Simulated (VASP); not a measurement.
# KSr3 (Pm-3m) in VASP: a series of runs

Runs on KSr3. Level: PBEsol. Tasks: single point, relaxation of volume and atoms at fixed shape.

Everything below comes from runs of VASP 6.6.1. Logs are shortened: lines on timing, memory, paths and dates and some standing lists are left out, and cuts for length are marked.

## (1) The cell of the first run

Symmetry: Pm-3m, No. 221, cubic system. The conventional cell has a = 6.061 Å, b = 6.061 Å, c = 6.061 Å, α = 90.00°, β = 90.00°, γ = 90.00°. Within 5.6 Å of K (site symmetry m-3m) lie 12 Sr at 4.29 Å. Within 5.6 Å of Sr (site symmetry 4/mmm) lie 4 K at 4.29 Å and 8 Sr at 4.29 Å.

## (2) Single point, PBEsol

INCAR reads:

```
SYSTEM = KSr3
  ALGO = Normal
  EDIFF = 1E-6
  ENCUT = 520
  GGA = PS
  ISIF = 2
  ISMEAR = -1
  LASPH = .TRUE.
  LCHARG = .FALSE.
  LREAL = .FALSE.
  LWAVE = .FALSE.
  NBANDS = 28
  NELM = 60
  PREC = Accurate
  SIGMA = 0.05
```

KPOINTS reads:

```
k-points
0
G
  4 4 4
  0 0 0
```

POSCAR reads:

```
KSr3
1.0
    6.0607359619      0.0000000000      0.0000000000
    0.0000000000      6.0607359619      0.0000000000
    0.0000000000      0.0000000000      6.0607359619
K Sr
1 3
Direct
    0.0000000000      0.0000000000      0.0000000000
    0.5000000000      0.0000000000      0.5000000000
    0.0000000000      0.5000000000      0.5000000000
    0.5000000000      0.5000000000      0.0000000000
```

Potentials or basis: VASP PAW PBE potentials, release 64 (K_sv, Sr_sv).

The run is started by

```bash
$ cat potpaw_PBE.64/K_sv/POTCAR potpaw_PBE.64/Sr_sv/POTCAR > POTCAR
$ mpirun -np 1 vasp_std > vasp.out
```

OUTCAR:

```text
SYSTEM = KSr3
   EDIFF = 1E-6
   ENCUT = 520
   GGA = PS
   ISIF = 2
   ISMEAR = -1
   LASPH = .TRUE.
   LREAL = .FALSE.
   NELM = 60
   PREC = Accurate

 ion  position               nearest neighbor table
   1  0.000  0.000  0.000-   2 4.29   3 4.29   4 4.29   2 4.29   3 4.29   3 4.29   4 4.29   3 4.29
                             2 4.29   4 4.29   2 4.29   4 4.29
   2  0.500  0.000  0.500-   1 4.29   3 4.29   4 4.29   1 4.29   4 4.29   3 4.29   4 4.29   4 4.29
                             1 4.29   3 4.29   1 4.29   3 4.29
   3  0.000  0.500  0.500-   1 4.29   2 4.29   4 4.29   1 4.29   4 4.29   1 4.29   2 4.29   1 4.29
                             2 4.29   4 4.29   4 4.29   2 4.29
   4  0.500  0.500  0.000-   1 4.29   2 4.29   3 4.29   2 4.29   3 4.29   1 4.29   2 4.29   2 4.29
                             1 4.29   3 4.29   3 4.29   1 4.29

  LATTYP: Found a simple cubic cell.
 ALAT       =     6.0607359619

  Lattice vectors:

 A1 = (   6.0607359619,   0.0000000000,   0.0000000000)
 A2 = (   0.0000000000,   6.0607359619,   0.0000000000)
 A3 = (   0.0000000000,   0.0000000000,   6.0607359619)

Analysis of symmetry for initial positions (statically):
=====================================================================
 Subroutine PRICEL returns:
 Original cell was already a primitive cell.

 Routine SETGRP: Setting up the symmetry group for a
 simple cubic supercell.

 Subroutine GETGRP returns: Found 48 space group operations
 (whereof 48 operations were pure point group operations)
 out of a pool of 48 trial point group operations.

The static configuration has the point symmetry O_h .

Analysis of symmetry for dynamics (positions and initial velocities):
=====================================================================
 Subroutine PRICEL returns:
 Original cell was already a primitive cell.

 Routine SETGRP: Setting up the symmetry group for a
 simple cubic supercell.

 Subroutine GETGRP returns: Found 48 space group operations
 (whereof 48 operations were pure point group operations)
 out of a pool of 48 trial point group operations.

The dynamic configuration has the point symmetry O_h .

 Subroutine INISYM returns: Found 48 space group operations
 (whereof 48 operations are pure point group operations),
 and found     1 'primitive' translations

----------------------------------------------------------------------------------------

                                     Primitive cell

  volume of cell :     222.6261
[... 77 lines left out ...]
   NELM   =     60;   NELMIN=  2; NELMDL= -5     # of ELM steps
   EDIFF  = 0.1E-05   stopping-criterion for ELM
   LREAL  =      F    real-space projection
   EDIFFG = 0.1E-04   stopping-criterion for IOM
   NSW    =      0    number of steps for IOM
   IBRION =     -1    ionic relax: 0-MD 1-quasi-New 2-CG
   NFREE  =      0    steps in history (QN), initial steepest desc. (CG)
   ISIF   =      2    stress and relaxation
   ISYM   =      2    0-nonsym 1-usesym 2-fastsym
   POTIM  = 0.5000    time-step for ionic-motion
   TEBEG  =    0.0;   TEEND  =   0.0 temperature during run
   PSTRESS=    0.0 pullay stress
   NELECT =      39.0000    total number of electrons
   NUPDOWN=      -1.0000    fix difference up-down
   EMIN   =  10.00;   EMAX   =-10.00  energy-range for DOS
   EFERMI =   0.00;   METHOD = LEGACY
   ISMEAR =    -1;   SIGMA  =   0.05  broadening in eV -4-tet -1-fermi 0-gaus
   EFERMI_NEDOS =   21; number of points for ismear=-14 and -15
   IALGO  =     38    algorithm
   IMIX   =      4    mixing-type and parameters
     AMIX     =   0.40;   BMIX     =  1.00
     AMIX_MAG =   1.60;   BMIX_MAG =  1.00
  volume/ion in A,a.u.               =      55.66       375.59
  Fermi-wavevector in a.u.,A,eV,Ry     =   0.916019  1.731024 11.416516  0.839090
  Thomas-Fermi vector in A             =   2.040826
   LORBIT       =      0    0 simple, 1 ext, 2 COOP (PROOUT), +10 PAW based schemes
   GGA     = PS    functional components
   LHFCALC =     F    Hartree Fock is set to
   AEXX    =    0.0000 exact exchange contribution
   IVDW    =     0    specifies the selected vdW correction
   LEPSILON=     F    determine dielectric tensor
   LRPA    =     F    only Hartree local field effects (RPA)
 non-spin polarized calculation
  energy-cutoff  :      520.00
  volume of cell :      222.63
 maximum number of plane-waves:      6031
 NGX is ok and might be reduce to    48
   NGX = 23   NGY = 23   NGZ = 23

 number of electron      38.9999999 magnetization

 Free energy of the ion-electron system (eV)
  ---------------------------------------------------
  ext. energy  EPLUGINS =         0.00000000
  ---------------------------------------------------
  free energy    TOTEN  =        -6.23477567 eV

  energy without entropy =       -6.19356501  energy(sigma->0) =       -6.21417034

 E-fermi :   1.1340     XC(G=0):  -7.1763

 val. band max:        1.0741169562   @ k =   0.5000   0.2500   0.2500
 cond. band min:       1.1460148557   @ k =   0.5000   0.2500   0.0000
 fundamental gap:      0.0718978995
 Fermi energy:         1.1340315064

 k-point     1 :       0.0000    0.0000    0.0000
  band No.  band energies     occupation
      1     -35.5472      2.00000
      2     -35.5341      2.00000
      3     -35.5341      2.00000
      4     -29.9417      2.00000
      5     -17.5956      2.00000
      6     -17.5956      2.00000
[... 299 lines left out ...]
     27       3.2388      0.00000
     28       3.6821      0.00000

------------------------ aborting loop because EDIFF is reached ----------------------------------------

  FORCE on cell =-STRESS in cart. coord.  units (eV):
  Direction    XX          YY          ZZ          XY          YZ          ZX
  --------------------------------------------------------------------------------------
  -------------------------------------------------------------------------------------
  Total        0.0291994      0.0291994      0.0291994     -0.0000000     -0.0000000      0.0000000
  in kB        0.2101396      0.2101396      0.2101396     -0.0000000     -0.0000000      0.0000000
  external PRESSURE =       0.2101396 kB  Pullay stress =       0.0000000 kB

 VOLUME and BASIS-vectors are now :
 -----------------------------------------------------------------------------
  energy-cutoff  :      520.00
  volume of cell :      222.63
      direct lattice vectors                 reciprocal lattice vectors
     6.060735962  0.000000000  0.000000000     0.164996464  0.000000000  0.000000000
     0.000000000  6.060735962  0.000000000     0.000000000  0.164996464  0.000000000
     0.000000000  0.000000000  6.060735962     0.000000000  0.000000000  0.164996464

 POSITION                                       TOTAL-FORCE (eV/Angst)
 -----------------------------------------------------------------------------------
      0.00000      0.00000      0.00000         0.000000      0.000000      0.000000
      3.03037      0.00000      3.03037         0.000000      0.000000      0.000000
      0.00000      3.03037      3.03037         0.000000      0.000000      0.000000
      3.03037      3.03037      0.00000         0.000000      0.000000      0.000000
 -----------------------------------------------------------------------------------
    total drift:                                0.000000     -0.000000     -0.000000

  FREE ENERGIE OF THE ION-ELECTRON SYSTEM (eV)
  ---------------------------------------------------
  free  energy   TOTEN  =        -6.2347756653 eV

  energy  without entropy=       -6.1935650084  energy(sigma->0) =       -6.21417034
```

stdout:

```text
POSCAR found type information on POSCAR K Sr
 POSCAR found :  2 types and       4 ions
 scaLAPACK will be used
 -----------------------------------------------------------------------------
|                                                                             |
|                                                                             |
|     You enforced a specific xc type in the INCAR file but a different       |
|     I HOPE YOU KNOW WHAT YOU ARE DOING!                                     |
|                                                                             |
 -----------------------------------------------------------------------------

 LDA part: xc-table for (Slater+PW92), standard interpolation
 POSCAR, INCAR and KPOINTS ok, starting setup
 FFT: planning ... GRIDC
 FFT: planning ... GRID_SOFT
 FFT: planning ... GRID
 WAVECAR not read
 entering main loop
```

It took 66 s on 1 thread of Intel Xeon Platinum 8259CL at 2.50GHz (Skylake/Cascade Lake), shared host; peak memory 0.33 GiB.

What came out:

```
Free energy : -6.2348 eV
Pressure    : 0.0 GPa
```

Caveat: the PAW data sets were made with another functional, which shifts forces and pressure a little.

## (3) Relaxation of volume and atoms at fixed shape, PBEsol

This run uses another cell than the first one, of 58.22 Å³/atom, 1.046 times its volume.

INCAR reads:

```
  PREC = Accurate
  ENCUT = 600
  EDIFF = 1E-6
  ISMEAR = -1
  SIGMA = 0.05
  LREAL = F
  LASPH = T
  NELM = 60
  ALGO = Normal
  ISIF = 8
  LWAVE = F
  LCHARG = F
  GGA = PS
  IBRION = 2
  NSW = 80
  EDIFFG = -0.01
```

KPOINTS reads:

```
Automatic mesh
0
Gamma
  4 4 4
```

POSCAR reads:

```
KSr3
1.0
    6.1522970000      0.0000000000      0.0000000000
    0.0000000000      6.1522970000      0.0000000000
    0.0000000000      0.0000000000      6.1522970000
K Sr
1 3
Direct
    0.0000000000      0.0000000000      0.0000000000
    0.5000000000      0.0000000000      0.5000000000
    0.0000000000      0.5000000000      0.5000000000
    0.5000000000      0.5000000000      0.0000000000
```

Potentials or basis: VASP PAW PBE potentials, release 64 (K_sv, Sr_sv).

The run is started by

```bash
$ cat potpaw_PBE.64/K_sv/POTCAR potpaw_PBE.64/Sr_sv/POTCAR > POTCAR
$ mpirun -np 1 vasp_std > vasp.out
```

OUTCAR:

```text
PREC = Accurate
   ENCUT = 600
   EDIFF = 1E-6
   ISMEAR = -1
   LREAL = F
   LASPH = T
   NELM = 60
   ISIF = 8
   GGA = PS
   IBRION = 2
   NSW = 80
   EDIFFG = -0.01

 ion  position               nearest neighbor table
   1  0.000  0.000  0.000-   2 4.35   3 4.35   4 4.35   2 4.35   3 4.35   3 4.35   4 4.35   3 4.35
                             2 4.35   4 4.35   2 4.35   4 4.35
   2  0.500  0.000  0.500-   1 4.35   3 4.35   4 4.35   1 4.35   4 4.35   3 4.35   4 4.35   4 4.35
                             1 4.35   3 4.35   1 4.35   3 4.35
   3  0.000  0.500  0.500-   1 4.35   2 4.35   4 4.35   1 4.35   4 4.35   1 4.35   2 4.35   1 4.35
                             2 4.35   4 4.35   4 4.35   2 4.35
   4  0.500  0.500  0.000-   1 4.35   2 4.35   3 4.35   2 4.35   3 4.35   1 4.35   2 4.35   2 4.35
                             1 4.35   3 4.35   3 4.35   1 4.35

  LATTYP: Found a simple cubic cell.
 ALAT       =     6.1522970000

  Lattice vectors:
[... 176 lines left out ...]
  -------------------------------------------------------------------------------------
  Total       -0.5507337     -0.5507337     -0.5507337     -0.0000000     -0.0000000     -0.0000000
  in kB       -3.7891371     -3.7891371     -3.7891371     -0.0000000     -0.0000000     -0.0000000
  external PRESSURE =      -3.7891371 kB  Pullay stress =       0.0000000 kB
[... 63 lines left out ...]
--------------------------------------- Ionic step        3  -------------------------------------------

 number of electron      39.0000000 magnetization

 Free energy of the ion-electron system (eV)
  ---------------------------------------------------
  ext. energy  EPLUGINS =         0.00000000
  ---------------------------------------------------
  free energy    TOTEN  =        -6.23471904 eV

  energy without entropy =       -6.19348147  energy(sigma->0) =       -6.21410025

 E-fermi :   1.1237     XC(G=0):  -7.1662

 val. band max:        1.0642465454   @ k =   0.5000   0.2500   0.2500
 cond. band min:       1.1348538169   @ k =   0.5000   0.2500   0.0000
 fundamental gap:      0.0706072715
 Fermi energy:         1.1237435598

 k-point     1 :       0.0000    0.0000    0.0000
  band No.  band energies     occupation
      1     -35.5637      2.00000
      2     -35.5508      2.00000
      3     -35.5508      2.00000
      4     -29.9549      2.00000
      5     -17.6109      2.00000
      6     -17.6109      2.00000
[... 280 lines left out ...]
  FREE ENERGIE OF THE ION-ELECTRON SYSTEM (eV)
  ---------------------------------------------------
  free  energy   TOTEN  =        -6.2347190407 eV

  energy  without entropy=       -6.1934814684  energy(sigma->0) =       -6.21410025

 reached required accuracy - stopping structural energy minimisation
```

OSZICAR:

```text
N       E                     dE             d eps       ncg     rms          rms(c)
DAV:   1     0.305524729048E+03    0.30552E+03   -0.18667E+04   460   0.157E+03
DAV:   2     0.200474725740E+02   -0.28548E+03   -0.28392E+03   555   0.364E+02
DAV:   3    -0.481498899628E+01   -0.24862E+02   -0.24764E+02   760   0.802E+01
[... 25 lines left out ...]
DAV:   5    -0.623408384176E+01   -0.91246E-03   -0.12745E-02   618   0.509E-01    0.163E-01
DAV:   6    -0.623450615554E+01   -0.42231E-03   -0.12570E-03   572   0.122E-01    0.109E-01
DAV:   7    -0.623471619920E+01   -0.21004E-03   -0.56902E-04   610   0.130E-01    0.772E-03
DAV:   8    -0.623471918143E+01   -0.29822E-05   -0.33122E-05   485   0.267E-02    0.561E-03
DAV:   9    -0.623471904068E+01    0.14076E-06   -0.16713E-06   349   0.585E-03
   3 F= -.62347190E+01 E0= -.62141003E+01  d E =-.117084E-01
```

CONTCAR:

```text
KSr3
   1.00000000000000
     6.0673769120838941    0.0000000000000000    0.0000000000000000
     0.0000000000000000    6.0673769120838941    0.0000000000000000
     0.0000000000000000    0.0000000000000000    6.0673769120838941
  K               Sr
     1     3
Direct
     0.0000000000000000    0.0000000000000000    0.0000000000000000
     0.5000000000000000    0.0000000000000000    0.5000000000000000
     0.0000000000000000    0.5000000000000000    0.5000000000000000
     0.5000000000000000    0.5000000000000000    0.0000000000000000

  0.00000000E+00  0.00000000E+00  0.00000000E+00
  0.00000000E+00  0.00000000E+00  0.00000000E+00
  0.00000000E+00  0.00000000E+00  0.00000000E+00
  0.00000000E+00  0.00000000E+00  0.00000000E+00
```

Wall time 3.2 min (1 thread of Intel Xeon Platinum 8259CL at 2.50GHz (Skylake/Cascade Lake), shared host); peak memory 0.39 GiB.

What came out:

```
Free energy                            : -6.2347 eV
Relaxed volume                         : 55.84 Å³/atom
Relaxed cell                           : a = 6.067 Å, b = 6.067 Å, c = 6.067 Å, α = 90.00°, β = 90.00°, γ = 90.00°
Space group after relaxing (to 0.05 Å) : Pm-3m (No. 221)
Energy gained by relaxing              : 2.9 meV/atom
Ionic steps                            : 3
Pressure after relaxing                : 0.0 GPa
```

Step by step:
```
step  energy change (eV)  largest force (eV/Å)  pressure (GPa)  volume (Å³)
   1              0.0000                0.0000           -0.38       232.87
   2             -0.0084                0.0000           -0.21       228.26
   3             -0.0117                0.0000           -0.01       223.36
```

Final structure:
```xyz
4
Lattice="6.0674 0.0000 0.0000 0.0000 6.0674 0.0000 0.0000 0.0000 6.0674" Properties=species:S:1:pos:R:3 pbc="T T T"
K     0.0000    0.0000    0.0000
Sr    3.0337    0.0000    3.0337
Sr    0.0000    3.0337    3.0337
Sr    3.0337    3.0337    0.0000
```

Levels at points of the mesh, in eV from the Fermi level:
| k point | band 18 | band 19 | band 20 | band 21 | band 22 | band 23 |
| --- | --- | --- | --- | --- | --- | --- |
| (0.00, 0.00, 0.00) | -0.41 | -0.25 | -0.25 | 0.66 | 0.66 | 0.66 |
| (0.50, 0.00, 0.00) | -1.94 | 0.17 | 0.58 | 0.80 | 0.80 | 0.98 |
| (0.50, 0.50, 0.00) | -1.21 | -1.21 | -0.71 | 0.83 | 1.09 | 1.25 |
| (0.50, 0.50, 0.50) | -0.91 | -0.91 | -0.45 | 0.07 | 0.34 | 0.34 |

Caveat: the PAW data sets were made with another functional, which shifts forces and pressure a little.
